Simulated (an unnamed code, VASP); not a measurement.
# AlH3 (AlH3 (R-3c)) in two plane-wave programs

Wanted: the spread between two codes on one cell, functional and k mesh.

Calculated with the unnamed code; plane waves, with VASP 6.6.1 beside it; single point at PBEsol.

**1. Set-up**

The cell holds 64 atoms: 16 Al and 48 H. Cell: a = 9.240 Å, b = 9.240 Å, c = 9.240 Å, α = 55.3°, β = 55.3°, γ = 55.3°. It derives from AlH3 (AlH3 (R-3c)).

**2. VASP: single point, PBEsol**

With cell and atoms fixed, the geometry can't cause a difference; cores, projectors, grids and the points listed under the comparison can.

Lines of VASP's logs that name or quote its potential files are left out.

Input file INCAR:

```
SYSTEM = AlH3
PREC = Normal
ENCUT = 300
EDIFF = 1E-05
NELM = 120
ISMEAR = 0
SIGMA = 0.05
LREAL = Auto
ALGO = Fast
GGA = PS
LORBIT = 11
LWAVE = .FALSE.
LCHARG = .FALSE.
NCORE = 4
```

Input file POSCAR:

```
AlH3
1.0
    4.2901432066      2.4769153868      7.7999577918
   -4.2901432066      2.4769153868      7.7999577918
    0.0000000000     -4.9538305792      7.7999577918
Al H
16 48
Direct
    0.2500000000      0.2500000000      0.2500000000
    0.2500000000      0.2500000000      0.7500000000
    0.2500000000      0.7500000000      0.2500000000
    0.2500000000      0.7500000000      0.7500000000
    0.7500000000      0.2500000000      0.2500000000
    0.7500000000      0.2500000000      0.7500000000
    0.7500000000      0.7500000000      0.2500000000
    0.7500000000      0.7500000000      0.7500000000
    0.0000000000      0.0000000000      0.0000000000
    0.0000000000      0.0000000000      0.5000000000
    0.0000000000      0.5000000000      0.0000000000
    0.0000000000      0.5000000000      0.5000000000
    0.5000000000      0.0000000000      0.0000000000
    0.5000000000      0.0000000000      0.5000000000
    0.5000000000      0.5000000000      0.0000000000
    0.5000000000      0.5000000000      0.5000000000
    0.2051445167      0.3750000000      0.0448554834
    0.2051445166      0.3750000000      0.5448554834
    0.2051445167      0.8750000000      0.0448554834
    0.2051445167      0.8750000000      0.5448554834
    0.7051445166      0.3750000000      0.0448554833
    0.7051445166      0.3750000000      0.5448554833
    0.7051445167      0.8750000000      0.0448554833
    0.7051445167      0.8750000000      0.5448554833
    0.3750000000      0.0448554833      0.2051445166
    0.3750000000      0.0448554834      0.7051445166
    0.3750000000      0.5448554834      0.2051445167
    0.3750000000      0.5448554834      0.7051445166
    0.8750000000      0.0448554833      0.2051445167
    0.8750000000      0.0448554833      0.7051445166
    0.8750000000      0.5448554834      0.2051445167
    0.8750000000      0.5448554833      0.7051445167
    0.4551445167      0.2948554833      0.1250000000
    0.4551445167      0.2948554833      0.6250000000
    0.4551445167      0.7948554833      0.1250000000
    0.4551445166      0.7948554834      0.6250000000
    0.9551445166      0.2948554833      0.1250000000
    0.9551445167      0.2948554833      0.6250000000
    0.9551445167      0.7948554833      0.1250000000
    0.9551445166      0.7948554833      0.6250000000
    0.1250000000      0.4551445166      0.2948554834
    0.1250000000      0.4551445166      0.7948554834
    0.1250000000      0.9551445166      0.2948554834
    0.1250000000      0.9551445166      0.7948554834
    0.6250000000      0.4551445166      0.2948554834
    0.6250000000      0.4551445166      0.7948554833
    0.6250000000      0.9551445166      0.2948554833
    0.6250000000      0.9551445166      0.7948554834
    0.2948554834      0.1250000000      0.4551445166
    0.2948554833      0.1250000000      0.9551445166
    0.2948554833      0.6250000000      0.4551445166
    0.2948554834      0.6250000000      0.9551445166
    0.7948554833      0.1250000000      0.4551445166
    0.7948554833      0.1250000000      0.9551445166
    0.7948554833      0.6250000000      0.4551445166
    0.7948554833      0.6250000000      0.9551445166
    0.0448554834      0.2051445166      0.3750000000
    0.0448554833      0.2051445167      0.8750000000
    0.0448554834      0.7051445166      0.3750000000
    0.0448554834      0.7051445166      0.8750000000
    0.5448554834      0.2051445166      0.3750000000
    0.5448554834      0.2051445167      0.8750000000
    0.5448554834      0.7051445166      0.3750000000
    0.5448554834      0.7051445166      0.8750000000
```

Input file KPOINTS:

```
Automatic mesh
0
Gamma
2 2 2
0 0 0
```

PAW data sets: Al and H (PBE family, release 64).

The run is started by

```console
mpirun -np 4 vasp_std
```

Numbers of over 12 decimals in the logs are rounded to 6 here.

Log:

```text
[banner, memory and clock lines left out]
running    4 mpi-ranks, on    1 nodes
[...]
|                                                                             |
|               ----> ADVICE to this user running VASP <----                  |
|                                                                             |
|     You enforced a specific xc type in the INCAR file but a different       |
|     [... a line on the potential file left out ...]
|     I HOPE YOU KNOW WHAT YOU ARE DOING!                                     |
|                                                                             |

 LDA part: xc-table for (Slater+PW92), standard interpolation
 POSCAR, INCAR and KPOINTS ok, starting setup
[...]
entering main loop
       N       E                     dE             d eps       ncg     rms          rms(c)
DAV:   1     0.216068110374E+02    0.21607E+02   -0.25485E+04   648   0.625E+02
DAV:   2    -0.219239312422E+03   -0.24085E+03   -0.22951E+03   789   0.124E+02
DAV:   3    -0.232047539652E+03   -0.12808E+02   -0.12740E+02   808   0.291E+01
DAV:   4    -0.232160486460E+03   -0.11295E+00   -0.11290E+00   784   0.310E+00
[...]
RMM:  11    -0.222944824564E+03   -0.18896E-04   -0.88197E-04   773   0.976E-02    0.311E-02
RMM:  12    -0.222944832521E+03   -0.79572E-05   -0.13127E-04   810   0.366E-02    0.464E-02
RMM:  13    -0.222944832815E+03   -0.29435E-06   -0.21691E-05   564   0.155E-02
   1 F= -.22294483E+03 E0= -.22294483E+03  d E =-.797237E-15
```

Parts of OUTCAR (step 2):

```text
  Total       -3.7154270     -3.7154270     -2.8689206     -0.0000000     -0.0000000     -0.0000000
  in kB      -11.9699646    -11.9699645     -9.2427810     -0.0000000     -0.0000001     -0.0000000
  external PRESSURE =     -11.0609034 kB  Pullay stress =       0.0000000 kB

 POSITION                                       TOTAL-FORCE (eV/Angst)
 -----------------------------------------------------------------------------------
      0.00000      0.00000      5.84997         0.000000     -0.000000      0.000000
      0.00000     -2.47692      9.74995         0.000000     -0.000000      0.000000
     -2.14507      1.23846      9.74995         0.000000     -0.000000      0.000000
     -2.14507     -1.23846     13.64993         0.000000     -0.000000      0.000000
      2.14507      1.23846      9.74995         0.000000     -0.000000      0.000000
      2.14507     -1.23846     13.64993         0.000000     -0.000000      0.000000
      0.00000      2.47692     13.64993         0.000000     -0.000000      0.000000
      0.00000      0.00000     17.54991         0.000000     -0.000000      0.000000
      0.00000      0.00000      0.00000         0.000000     -0.000000      0.000000
      0.00000     -2.47692      3.89998         0.000000     -0.000000      0.000000
     -2.14507      1.23846      3.89998         0.000000     -0.000000      0.000000
     -2.14507     -1.23846      7.79996         0.000000     -0.000000      0.000000
      2.14507      1.23846      3.89998         0.000000     -0.000000      0.000000
      2.14507     -1.23846      7.79996         0.000000     -0.000000      0.000000
[...]
-----------------------------------------------------------------------------------
    total drift:                               -0.000000      0.000000      0.000000

  FREE ENERGIE OF THE ION-ELECTRON SYSTEM (eV)
  ---------------------------------------------------
  free  energy   TOTEN  =      -222.9448328155 eV

  energy  without entropy=     -222.9448328155  energy(sigma->0) =     -222.94483282

[... 1 further part left out ...]
```

The gap is read on the k-mesh alone, so it is an upper bound where the band edges lie off the mesh. The PAW data sets were made with PBE, which is usual practice but a small mismatch for other functionals.

**3. The unnamed code: single point, PBEsol**

The unnamed code runs on its default PAW (the set named soft_2) files.

The same cell, functional, mesh and smearing now go to the unnamed code, which takes its cutoff from its data sets.

Input file input.yaml:

```yaml
crystal:
  lattice:
    - [4.2901432066, 2.4769153868, 7.7999577918]
    - [-4.2901432066, 2.4769153868, 7.7999577918]
    - [0.0, -4.9538305792, 7.7999577918]
  atoms:
    - { symbol: Al, position: [0.25, 0.25, 0.25] }
    - { symbol: Al, position: [0.25, 0.25, 0.75] }
    - { symbol: Al, position: [0.25, 0.75, 0.25] }
    - { symbol: Al, position: [0.25, 0.75, 0.75] }
    - { symbol: Al, position: [0.75, 0.25, 0.25] }
    - { symbol: Al, position: [0.75, 0.25, 0.75] }
    - { symbol: Al, position: [0.75, 0.75, 0.25] }
    - { symbol: Al, position: [0.75, 0.75, 0.75] }
    - { symbol: Al, position: [0.0, 0.0, 0.0] }
    - { symbol: Al, position: [0.0, 0.0, 0.5] }
    - { symbol: Al, position: [0.0, 0.5, 0.0] }
    - { symbol: Al, position: [0.0, 0.5, 0.5] }
    - { symbol: Al, position: [0.5, 0.0, 0.0] }
    - { symbol: Al, position: [0.5, 0.0, 0.5] }
    - { symbol: Al, position: [0.5, 0.5, 0.0] }
    - { symbol: Al, position: [0.5, 0.5, 0.5] }
    - { symbol: H, position: [0.2051445167, 0.375, 0.0448554834] }
    - { symbol: H, position: [0.2051445166, 0.375, 0.5448554834] }
    - { symbol: H, position: [0.2051445167, 0.875, 0.0448554834] }
    - { symbol: H, position: [0.2051445167, 0.875, 0.5448554834] }
    - { symbol: H, position: [0.7051445166, 0.375, 0.0448554833] }
    - { symbol: H, position: [0.7051445166, 0.375, 0.5448554833] }
    - { symbol: H, position: [0.7051445167, 0.875, 0.0448554833] }
    - { symbol: H, position: [0.7051445167, 0.875, 0.5448554833] }
    - { symbol: H, position: [0.375, 0.0448554833, 0.2051445166] }
    - { symbol: H, position: [0.375, 0.0448554834, 0.7051445166] }
    - { symbol: H, position: [0.375, 0.5448554834, 0.2051445167] }
    - { symbol: H, position: [0.375, 0.5448554834, 0.7051445166] }
    - { symbol: H, position: [0.875, 0.0448554833, 0.2051445167] }
    - { symbol: H, position: [0.875, 0.0448554833, 0.7051445166] }
    - { symbol: H, position: [0.875, 0.5448554834, 0.2051445167] }
    - { symbol: H, position: [0.875, 0.5448554833, 0.7051445167] }
    - { symbol: H, position: [0.4551445167, 0.2948554833, 0.125] }
    - { symbol: H, position: [0.4551445167, 0.2948554833, 0.625] }
    - { symbol: H, position: [0.4551445167, 0.7948554833, 0.125] }
    - { symbol: H, position: [0.4551445166, 0.7948554834, 0.625] }
    - { symbol: H, position: [0.9551445166, 0.2948554833, 0.125] }
    - { symbol: H, position: [0.9551445167, 0.2948554833, 0.625] }
    - { symbol: H, position: [0.9551445167, 0.7948554833, 0.125] }
    - { symbol: H, position: [0.9551445166, 0.7948554833, 0.625] }
    - { symbol: H, position: [0.125, 0.4551445166, 0.2948554834] }
    - { symbol: H, position: [0.125, 0.4551445166, 0.7948554834] }
    - { symbol: H, position: [0.125, 0.9551445166, 0.2948554834] }
    - { symbol: H, position: [0.125, 0.9551445166, 0.7948554834] }
    - { symbol: H, position: [0.625, 0.4551445166, 0.2948554834] }
    - { symbol: H, position: [0.625, 0.4551445166, 0.7948554833] }
    - { symbol: H, position: [0.625, 0.9551445166, 0.2948554833] }
    - { symbol: H, position: [0.625, 0.9551445166, 0.7948554834] }
    - { symbol: H, position: [0.2948554834, 0.125, 0.4551445166] }
    - { symbol: H, position: [0.2948554833, 0.125, 0.9551445166] }
    - { symbol: H, position: [0.2948554833, 0.625, 0.4551445166] }
    - { symbol: H, position: [0.2948554834, 0.625, 0.9551445166] }
    - { symbol: H, position: [0.7948554833, 0.125, 0.4551445166] }
    - { symbol: H, position: [0.7948554833, 0.125, 0.9551445166] }
    - { symbol: H, position: [0.7948554833, 0.625, 0.4551445166] }
    - { symbol: H, position: [0.7948554833, 0.625, 0.9551445166] }
    - { symbol: H, position: [0.0448554834, 0.2051445166, 0.375] }
    - { symbol: H, position: [0.0448554833, 0.2051445167, 0.875] }
    - { symbol: H, position: [0.0448554834, 0.7051445166, 0.375] }
    - { symbol: H, position: [0.0448554834, 0.7051445166, 0.875] }
    - { symbol: H, position: [0.5448554834, 0.2051445166, 0.375] }
    - { symbol: H, position: [0.5448554834, 0.2051445167, 0.875] }
    - { symbol: H, position: [0.5448554834, 0.7051445166, 0.375] }
    - { symbol: H, position: [0.5448554834, 0.7051445166, 0.875] }
hamiltonian:
  xc: pbesol
  pseudopotentials: { kind: paw }
kpoints:
  mp_grid: { grid: [2, 2, 2] }
scf:
  occupations: { method: gaussian, width: 0.05 }
  n_extra_bands: 20
output:
  forces: true
  stress: true
  eigenvalues: true
```

The run is started by

```console
dft run input.yaml --threads 16 --pin off --max-ram 36864MiB --backend cpu --events-out ev --progress --plain --runs-dir out
```

Log:

```text
scf.n_extra_bands = 20 over 48 filled bands (N_el = 96.0): the run solves 68 bands
Engine: dft, aarch64-unknown-linux-gnu
Pseudopotentials: kind: paw
Pseudopotential: Al, paw, valence charge 3, recommended cutoff 420 eV (normal), Al.paw
Pseudopotential: H, paw, valence charge 1, recommended cutoff 420 eV (normal), H.paw
Functional definition: PBEsol
  exchange = pbesol_x
  correlation = pbesol_c
Crystal: 64 atoms, lattice volume = 497.309 Å³
Basis set: ecut = 420 eV, 9771 PW (Γ), exchange–correlation on 128×128×128 points (8 copies of the dense FFT grid, shifted against one another)
Bands: 68, of which v1, the nominal top of the filled ones, is band 48 counted from 1 (47 counted from 0)
Symmetry: 96 space group operations
Space group: R-3c (ITA 167), of the structure as read, at distance tolerance 7.9e-5 Å
k-points: 4 of 8
Non-local potential: Al, projectors of the file, l = 0: 2, l = 1: 2, l = 2: 1
Non-local potential: H, projectors of the file, l = 0: 2, l = 1: 1
PAW form: soft (Blöchl's): semilocal exchange-correlation on the pseudo side does not see the compensation charge
PAW frozen core: Al, regenerated for the run's functional, and the local potential with it (the file was generated under x = pbe(κ = 0.804, μ = 0.219515), c = pbe(β = 0.066725))
PAW one-centre angular grid: Al, 110 points (default); XC on 64 Gauss nodes
PAW one-centre angular grid: H, 110 points (default); XC on 64 Gauss nodes
Initial density: superposition of atomic densities (neutral atoms: chi_scale 0, normalization atom), corrected by the library's trained network
Initial wavefunctions: pseudopotential atomic-orbital guess
Functional: x = pbesol(κ = 0.804, μ = 0.123457), c = pbesol(β = 0.046)
SCF iter   1: F=—  HF=-9144.041217 eV  |F-HF|=—  |Δ(HF+E_count)|=         —  Δρ=8.10e-3  dr2=2.06e-1  ethr=1.77e-3  ⟨swp⟩=9.8  Hψ=1534  notcnv=0  defer=2
preconditioner: auto → Resta (q_TF=auto, 2.074 Å⁻¹)  ε∞=4.6  [insulator: Δε(μ)=2.446 eV  Ē_g=8.623 eV  σ=0.050 eV  W_gap=1.00  n_scr=70 (ndim 8)  ℏωp=16.3 eV  f_vac=0.000  D(μ)=0.00/eV (n_scr^D=0)  ε∞_Penn≈4.6]
SCF iter   2: F=—  HF=-9143.995192 eV  |F-HF|=—  |Δ(HF+E_count)|=   4.60e-2  Δρ=4.07e-3  dr2=5.60e-2  ethr=2.15e-4  ⟨swp⟩=1.2  Hψ=318  notcnv=0  defer=13
SCF iter   3: F=—  HF=-9143.981443 eV  |F-HF|=—  |Δ(HF+E_count)|=   1.37e-2  Δρ=3.26e-4  dr2=4.73e-4  ethr=5.83e-5  ⟨swp⟩=2.5  Hψ=411  notcnv=0  defer=13
SCF iter   4: F=—  HF=-9143.981688 eV  |F-HF|=—  |Δ(HF+E_count)|=   2.45e-4  Δρ=9.12e-5  dr2=2.94e-5  ethr=4.93e-7  ⟨swp⟩=2.0  Hψ=407  notcnv=0  defer=13
SCF iter   5: F=—  HF=-9143.981841 eV  |F-HF|=—  |Δ(HF+E_count)|=   1.54e-4  Δρ=8.53e-6  dr2=2.91e-7  ethr=3.06e-8  ⟨swp⟩=2.2  Hψ=409  notcnv=0  defer=13
SCF iter   6: F=-9143.981842 eV  HF=-9143.981842 eV  |F-HF|=4.56e-9  |Δ(HF+E_count)|=   1.95e-7  Δρ=8.71e-7  dr2=3.08e-9  ethr=1.04e-10  ⟨swp⟩=26.0  Hψ=1624  notcnv=0
SCF 1 converged in 6 iterations: F = -9143.981842 eV  dr2 = 3.08e-9
  greatest PAW one-centre occupation: 0.395 electrons in one spin orbital (limit 2), on the Al atom at site 15 (counted from 0), in its partial waves of l = 0
SCF converged after 6 iterations
Free energy (F): -9143.981842 eV
Harris-Foulkes:  -9143.981842 eV  (|F-HF|=4.56e-9)
Internal energy: -9143.981842 eV  (E = F + TS)
E sigma→0 (E₀):  -9143.981842 eV
Fermi energy:    3.032263 eV
--- Per-component energies (eV) ---
  E_band       = -144.998553
  E_kinetic    = 1055.759511
  E_local      = -612.414551  (includes V_loc(G=0)·N_el)
  E_nonlocal   = 226.443545
  E_hartree    = 152.793442
  E_xc         = -1064.047782
  E_vxc        = -1032.496819  (∫ρ·V_xc dr)
  E_paw        = -7299.150754  (= ΣΔE_a)
  E_vpaw       = -87.816096  (= ΣTr[D̂ρ^β])
  E_aug_tail   = -0.061221  (compensation charges beyond the density's cutoff)
  E_ewald      = -1603.610257
  E_core_change = 0.306224  (= ΣΔE_core)
  E_smearing   = -0.000000  (= −TS)
  E_closure    = 0.000000  (closes the sum)
  Σ components = -9143.981842   (vs F -9143.981842, Δ=0.00e0)
--- Forces (eV/Å), atoms counted from 1 ---
  atom   1  Al    -0.00000000     0.00000000     0.00000000
  atom   2  Al    -0.00000000     0.00000000    -0.00000000
  atom   3  Al     0.00000000     0.00000000    -0.00000000
  atom   4  Al     0.00000000     0.00000000    -0.00000000
  atom   5  Al    -0.00000000    -0.00000000     0.00000000
  atom   6  Al     0.00000000    -0.00000000    -0.00000000
  atom   7  Al    -0.00000000    -0.00000000    -0.00000000
  atom   8  Al    -0.00000000    -0.00000000    -0.00000000
  atom   9  Al    -0.00000000     0.00000000     0.00000000
  atom  10  Al     0.00000000     0.00000000     0.00000000
  atom  11  Al    -0.00000000    -0.00000000    -0.00000000
  atom  12  Al    -0.00000000    -0.00000000    -0.00000000
  atom  13  Al     0.00000000    -0.00000000     0.00000000
  atom  14  Al     0.00000000     0.00000000     0.00000000
  atom  15  Al     0.00000000     0.00000000    -0.00000000
  atom  16  Al    -0.00000000     0.00000000    -0.00000000
  atom  17  H     -0.00072900    -0.00126267     0.00000000
  atom  18  H     -0.00072900    -0.00126267     0.00000000
  atom  19  H     -0.00072900    -0.00126267     0.00000000
  atom  20  H     -0.00072900    -0.00126267     0.00000000
  atom  21  H     -0.00072900    -0.00126267     0.00000000
  atom  22  H     -0.00072900    -0.00126267     0.00000000
  atom  23  H     -0.00072900    -0.00126267     0.00000000
  atom  24  H     -0.00072900    -0.00126267     0.00000000
[...]
atom  57  H      0.00145800    -0.00000000     0.00000000
  atom  58  H      0.00145800    -0.00000000     0.00000000
  atom  59  H      0.00145800    -0.00000000     0.00000000
  atom  60  H      0.00145800    -0.00000000     0.00000000
  atom  61  H      0.00145800    -0.00000000     0.00000000
  atom  62  H      0.00145800    -0.00000000     0.00000000
  atom  63  H      0.00145800    -0.00000000     0.00000000
  atom  64  H      0.00145800    -0.00000000     0.00000000
  max |Σ_I F_I| component: 5.64e-18 eV/Å
--- Stress (GPa, compression-positive) ---
        1.081665       0.000000      -0.000000
        0.000000       1.081665       0.000000
       -0.000000       0.000000       1.356982
  P = ⅓ Tr σ = 1.1734 GPa (11.734 kbar)
--- Band table (eV) ---
  k-point 0: bands = [... 44 lower, 1.3056, 1.3056, 1.5998, 1.5998, 4.2844, 5.5717, 5.5717, 5.5717, ... 16 higher]
  k-point 1: bands = [... 44 lower, 1.6413, 1.6413, 1.6486, 1.6486, 5.1626, 5.1626, 6.6593, 6.6593, ... 16 higher]
  k-point 2: bands = [... 44 lower, 1.5058, 1.5058, 1.7783, 1.7783, 6.2969, 6.2969, 6.3415, 6.3415, ... 16 higher]
  k-point 3: bands = [... 44 lower, 1.3745, 1.3745, 1.3745, 1.3745, 5.9881, 5.9881, 5.9881, 5.9881, ... 16 higher]
```

Elapsed: 1.7 s, on 16 threads of Arm Neoverse N1, shared host; peak memory 1.2 GiB; 19 s of CPU time.

The run ends at a pressure of 1.17 GPa, with forces up to 0.0015 eV/Å.

**4. Differences**

Known differences besides the PAW data sets themselves: the cutoff is 420 eV in the unnamed code and 300 eV in VASP (PREC = Normal, projectors in real space); the unnamed code makes its cores anew for this functional, VASP keeps those of its PBE data sets; VASP leaves aspherical gradient terms in its spheres out (LASPH is not set), the unnamed code keeps them. Total energies have different zeros and are not compared.

Both answers:

```
              quantity  unnamed  VASP  difference
        pressure (GPa)    1.17  -1.11       +2.28
gap on the k mesh (eV)   2.506  2.488      +0.018
```

At this near-relaxed geometry the largest component of a force difference is 17 meV/Å. The unnamed code's pressure holds a Pulay correction of 0.21 GPa; VASP's holds none.

**5. Further runs**

The difference is large enough to ask for its cause, so further runs change the set-up of one program at a time, as the table lists.

```
                                                           run  difference in pressure (GPa)
                                                      as above                           2.3
cores kept as stored, as VASP does, whose cores stay as stored                           2.3
                     unnamed's larger PAW set (cutoff 1050 eV)                           2.2
                    norm-conserving potentials (cutoff 980 eV)                           2.3
```

Wall times of the further runs, in the table's order: the unnamed code 2.1 s, the unnamed code 15 s and the unnamed code 5.1 s, on 16 threads of Arm Neoverse N1, shared host.

**6. Summary of results**

| Property | Result |
| --- | --- |
| difference in pressure (single point, PBEsol) | 2.3 GPa |
| r.m.s. force difference (single point, PBEsol) | 8.4 meV/Å |

The difference in pressure is 2.3 GPa (single point, PBEsol), beyond the 1 GPa picked in this series as the mark of a large difference. For single point, PBEsol: no further run halves the difference in pressure; only the unnamed code's side was varied, and the unnamed code's runs with other potentials lie closer to each other than to VASP, which for this quantity points to VASP's side; this was not tested here. How closely two codes agree says nothing of how well the functional describes the real material.

[Lines on the potential files, build, host, timing and source positions are cut from VASP's logs without a mark.]

[Logs are printed without paths, hosts, clocks, repeated set-up lines and the standing remarks that a program may print on its own settings, such as how far it seeks lower states.]

[Hosts, paths, dates, database ids (printed as entryN), source tags and the programs' standing remarks are cut or masked in the printed files.]
